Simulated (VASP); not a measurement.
# ZrO2: what moves the LDA gap besides the functional, part 2 of 2

Aim: test what besides the functional moves the gap of ZrO2. The starting structure is a measured crystal structure from the Crystallography Open Database. Cell and atoms stay as given unless a step says otherwise.

VASP 6.6.1.

Results so far: reference 3.887 eV; cell and atoms relaxed by LDA 3.934 eV; no band path 3.903 eV.

## (5) Bands with a cutoff of 640 eV

Level of this step: LDA; plane waves and PAW (Zr_sv, O) (VASP).

Against step 2 the input has ENCUT = 640.

File INCAR:

```
SYSTEM = ZrO2
PREC = Accurate
ENCUT = 640
EDIFF = 1E-06
NELM = 100
ISMEAR = 0
SIGMA = 0.03
LREAL = .FALSE.
ALGO = Normal
GGA = CA
NBANDS = 40
LORBIT = 11
LWAVE = .FALSE.
LCHARG = .FALSE.
KPAR = 4
LASPH = .TRUE.
```

File POSCAR:

```
ZrO2
1.0
    3.5961000000      0.0000000000      0.0000000000
    0.0000000000      3.5961000000      0.0000000000
    0.0000000000      0.0000000000      5.1770000000
Zr O
2 4
Direct
    0.5000000000      0.5000000000      0.5000000000
    0.0000000000      0.0000000000      0.0000000000
    0.5000000000      0.0000000000      0.7970000000
    0.5000000000      0.0000000000      0.2970000000
    0.0000000000      0.5000000000      0.7030000000
    0.0000000000      0.5000000000      0.2030000000
```

File KPOINTS:

```
Automatic mesh
0
Gamma
6 6 4
0 0 0
```

File KPOINTS_OPT:

```
Line mode
8
Line-mode
Reciprocal
  0.00000000   0.00000000   0.00000000 GAMMA
  0.00000000   0.50000000   0.00000000 X

  0.00000000   0.50000000   0.00000000 X
  0.50000000   0.50000000   0.00000000 M

  0.50000000   0.50000000   0.00000000 M
  0.00000000   0.00000000   0.00000000 GAMMA

  0.00000000   0.00000000   0.00000000 GAMMA
  0.00000000   0.00000000   0.50000000 Z

  0.00000000   0.00000000   0.50000000 Z
  0.00000000   0.50000000   0.50000000 R

  0.00000000   0.50000000   0.50000000 R
  0.50000000   0.50000000   0.50000000 A

  0.50000000   0.50000000   0.50000000 A
  0.00000000   0.00000000   0.50000000 Z

  0.00000000   0.50000000   0.00000000 X
  0.00000000   0.50000000   0.50000000 R

  0.50000000   0.50000000   0.00000000 M
  0.50000000   0.50000000   0.50000000 A
```

Potentials, in the order of the species: Zr_sv and O (LDA family, release 64).

The run is started by

```sh
mpirun -np 4 vasp_std
```

Log:

```text
[... set-up lines as in an earlier step ...]
 entering main loop
       N       E                     dE             d eps       ncg     rms          rms(c)
DAV:   1     0.447303317841E+03    0.44730E+03   -0.29785E+04  2400   0.145E+03
DAV:   2    -0.438335324801E+02   -0.49114E+03   -0.46152E+03  2704   0.387E+02
DAV:   3    -0.733821666233E+02   -0.29549E+02   -0.29214E+02  3432   0.887E+01
DAV:   4    -0.747578112843E+02   -0.13756E+01   -0.13688E+01  3376   0.144E+01
[...]
DAV:  12    -0.627977169182E+02    0.88480E-05   -0.10005E-04  2960   0.550E-02    0.453E-02
DAV:  13    -0.627977182641E+02   -0.13459E-05   -0.93348E-06  3120   0.190E-02    0.423E-03
DAV:  14    -0.627977181510E+02    0.11308E-06   -0.95911E-07  1856   0.665E-03
   1 F= -.62797718E+02 E0= -.62797718E+02  d E =-.100240E-31
 Start KPOINTS_OPT (optional k-point list driver)
k-point batch [1-30\72]
       N       E                     dE             ncg
DAV:   1     0.393418190242E+04   -0.27176E+05     2400
DAV:   2    -0.103816385829E+05   -0.14316E+05     2760
DAV:   3    -0.112736067349E+05   -0.89197E+03     3600
DAV:   4    -0.113141795469E+05   -0.40573E+02     3256
DAV:   5    -0.113149737128E+05   -0.79417E+00     3048
DAV:   6    -0.113149780474E+05   -0.43347E-02     3096
DAV:   7    -0.113149780938E+05   -0.46392E-04     3040
DAV:   8    -0.113149780943E+05   -0.51924E-06     1928
[...]
k-point batch [61-72\72]
       N       E                     dE             ncg
DAV:   1     0.313571777893E+05   -0.21703E+05      960
DAV:   2     0.256536286522E+05   -0.57035E+04     1112
DAV:   3     0.253000792208E+05   -0.35355E+03     1392
DAV:   4     0.252832051756E+05   -0.16874E+02     1304
DAV:   5     0.252828808917E+05   -0.32428E+00     1208
DAV:   6     0.252828792727E+05   -0.16190E-02     1184
DAV:   7     0.252828792484E+05   -0.24366E-04     1192
DAV:   8     0.252828792479E+05   -0.43106E-06      872
```

The job ended after 31 s (4 MPI ranks of AMD EPYC 9R45, shared host; peak memory 1 GiB; 2 min of CPU time).

OUTCAR, selected parts (step 5):

```text
  Total       -3.0610032     -3.0610032     -2.7194225      0.0000000      0.0000000     -0.0000000
  in kB      -73.2542262    -73.2542262    -65.0797052      0.0000000      0.0000000     -0.0000000
  external PRESSURE =     -70.5293859 kB  Pullay stress =       0.0000000 kB

 POSITION                                       TOTAL-FORCE (eV/Angst)
 -----------------------------------------------------------------------------------
      1.79805      1.79805      2.58850         0.000000     -0.000000      0.000000
      0.00000      0.00000      0.00000        -0.000000      0.000000      0.000000
      1.79805      0.00000      4.12607        -0.000000      0.000000      0.048658
      1.79805      0.00000      1.53757         0.000000      0.000000      0.048658
      0.00000      1.79805      3.63943         0.000000      0.000000     -0.048658
      0.00000      1.79805      1.05093         0.000000      0.000000     -0.048658
 -----------------------------------------------------------------------------------
    total drift:                                0.000000     -0.000000      0.000000

  FREE ENERGIE OF THE ION-ELECTRON SYSTEM (eV)
  ---------------------------------------------------
  free  energy   TOTEN  =       -62.7977181510 eV

  energy  without entropy=      -62.7977181510  energy(sigma->0) =      -62.79771815

[... 1 part as in an earlier step ...]

[... 2 further parts left out ...]
[key lines of the parts left out:]
E-fermi :   6.4095
```

With a cutoff of 640 eV the gap is 3.888 eV, +0.001 eV from the reference.

## (6) Bands with an 8×8×6 mesh

Against step 2 the input has an 8×8×6 mesh.

Changes to INCAR since step 5:

```diff
@@ -2,3 +2,3 @@
 PREC = Accurate
-ENCUT = 640
+ENCUT = 460
 EDIFF = 1E-06
```

POSCAR is that of step 5.

File KPOINTS:

```
Automatic mesh
0
Gamma
8 8 6
0 0 0
```

KPOINTS_OPT is that of step 5.

The run is started by

```sh
mpirun -np 4 vasp_std
```

Log:

```text
[... set-up lines as in an earlier step ...]
 entering main loop
       N       E                     dE             d eps       ncg     rms          rms(c)
DAV:   1     0.359805539445E+03    0.35981E+03   -0.24640E+04  4800   0.112E+03
DAV:   2    -0.502233943396E+02   -0.41003E+03   -0.38917E+03  5512   0.340E+02
DAV:   3    -0.737605044257E+02   -0.23537E+02   -0.23299E+02  6944   0.745E+01
DAV:   4    -0.747509909444E+02   -0.99049E+00   -0.98692E+00  6672   0.122E+01
[...]
DAV:  12    -0.627966221591E+02    0.81093E-05   -0.94950E-05  5888   0.525E-02    0.433E-02
DAV:  13    -0.627966235377E+02   -0.13786E-05   -0.90350E-06  6200   0.182E-02    0.408E-03
DAV:  14    -0.627966234329E+02    0.10479E-06   -0.94546E-07  3792   0.652E-03
   1 F= -.62796623E+02 E0= -.62796623E+02  d E =-.327219E-30
 Start KPOINTS_OPT (optional k-point list driver)
k-point batch [1-60\72]
       N       E                     dE             ncg
DAV:   1     0.286648082821E+04   -0.61272E+05     4800
DAV:   2    -0.211585827296E+05   -0.24025E+05     5536
DAV:   3    -0.225998378608E+05   -0.14413E+04     7384
DAV:   4    -0.226567185759E+05   -0.56881E+02     6384
DAV:   5    -0.226575218178E+05   -0.80324E+00     6208
DAV:   6    -0.226575287462E+05   -0.69284E-02     5904
DAV:   7    -0.226575289448E+05   -0.19860E-03     6040
DAV:   8    -0.226575289516E+05   -0.67707E-05     3784
DAV:   9    -0.226575289519E+05   -0.36896E-06     3656
k-point batch [61-72\72]
       N       E                     dE             ncg
DAV:   1     0.531817282886E+05   -0.18931E+05      960
DAV:   2     0.483494784679E+05   -0.48322E+04     1120
DAV:   3     0.480553246162E+05   -0.29415E+03     1440
DAV:   4     0.480422005628E+05   -0.13124E+02     1360
DAV:   5     0.480419564131E+05   -0.24415E+00     1192
DAV:   6     0.480419550698E+05   -0.13433E-02     1192
DAV:   7     0.480419550475E+05   -0.22300E-04     1192
DAV:   8     0.480419550470E+05   -0.53309E-06      864
```

Run time: 28 s. Hardware: 4 MPI ranks; peak memory 1 GiB; 1.8 min of CPU time.

OUTCAR, selected parts (step 6):

```text
  Total       -3.2233913     -3.2233913     -2.8852271      0.0000000      0.0000000     -0.0000000
  in kB      -77.1404064    -77.1404064    -69.0476492      0.0000000      0.0000000     -0.0000000
  external PRESSURE =     -74.4428206 kB  Pullay stress =       0.0000000 kB

 POSITION                                       TOTAL-FORCE (eV/Angst)
 -----------------------------------------------------------------------------------
      1.79805      1.79805      2.58850        -0.000000      0.000000      0.000000
      0.00000      0.00000      0.00000        -0.000000     -0.000000      0.000000
      1.79805      0.00000      4.12607         0.000000     -0.000000      0.049818
      1.79805      0.00000      1.53757        -0.000000     -0.000000      0.049818
      0.00000      1.79805      3.63943        -0.000000      0.000000     -0.049818
      0.00000      1.79805      1.05093        -0.000000     -0.000000     -0.049818
 -----------------------------------------------------------------------------------
    total drift:                                0.000000      0.000000      0.000000

  FREE ENERGIE OF THE ION-ELECTRON SYSTEM (eV)
  ---------------------------------------------------
  free  energy   TOTEN  =       -62.7966234329 eV

  energy  without entropy=      -62.7966234329  energy(sigma->0) =      -62.79662343

[... 1 part as in an earlier step ...]

[... 2 further parts left out ...]
[key lines of the parts left out:]
E-fermi :   6.4122
```

With an 8×8×6 mesh the gap is 3.887 eV, +0.000 eV from the reference.

## (7) Comparison

```csv
run,gap (eV),change (eV),core minutes
reference,3.887,-,1.4
cell and atoms relaxed by LDA,3.934,0.047,1.4
no band path,3.903,0.015,0.52
a cutoff of 640 eV,3.888,0.001,2.07
an 8×8×6 mesh,3.887,0.0,1.87
```

Core minutes are wall time times ranks of the run shown, on a shared host.

## (8) Results

```json
{"reference gap": "3.887 eV", "gap with cell and atoms relaxed by LDA": "3.934 eV", "gap with no band path": "3.903 eV", "gap with a cutoff of 640 eV": "3.888 eV", "gap with an 8×8×6 mesh": "3.887 eV"}
```

**Reading.** Among the runs that read a gap along the path, the one with cell and atoms relaxed by LDA moves it most, by +0.047 eV. On finer settings it changes by +0.001 eV with a cutoff of 640 eV and +0.000 eV with an 8×8×6 mesh. Read on the mesh alone, without a band path, the gap comes out +0.015 eV from the reference: such a gap is an upper bound, and here at least one band edge lies off the mesh points. The functional's own error isn't tested here. Further runs on this material are not shown.

[Lines on the potential files, build, host, timing and source positions are cut from VASP's logs without a mark.]

[Logs are printed without paths, hosts, clocks, repeated set-up lines and the standing remarks that a program may print on its own settings, such as how far it seeks lower states.]

[Hosts, paths, dates, database ids (printed as entryN), source tags and the programs' standing remarks are cut or masked in the printed files.]
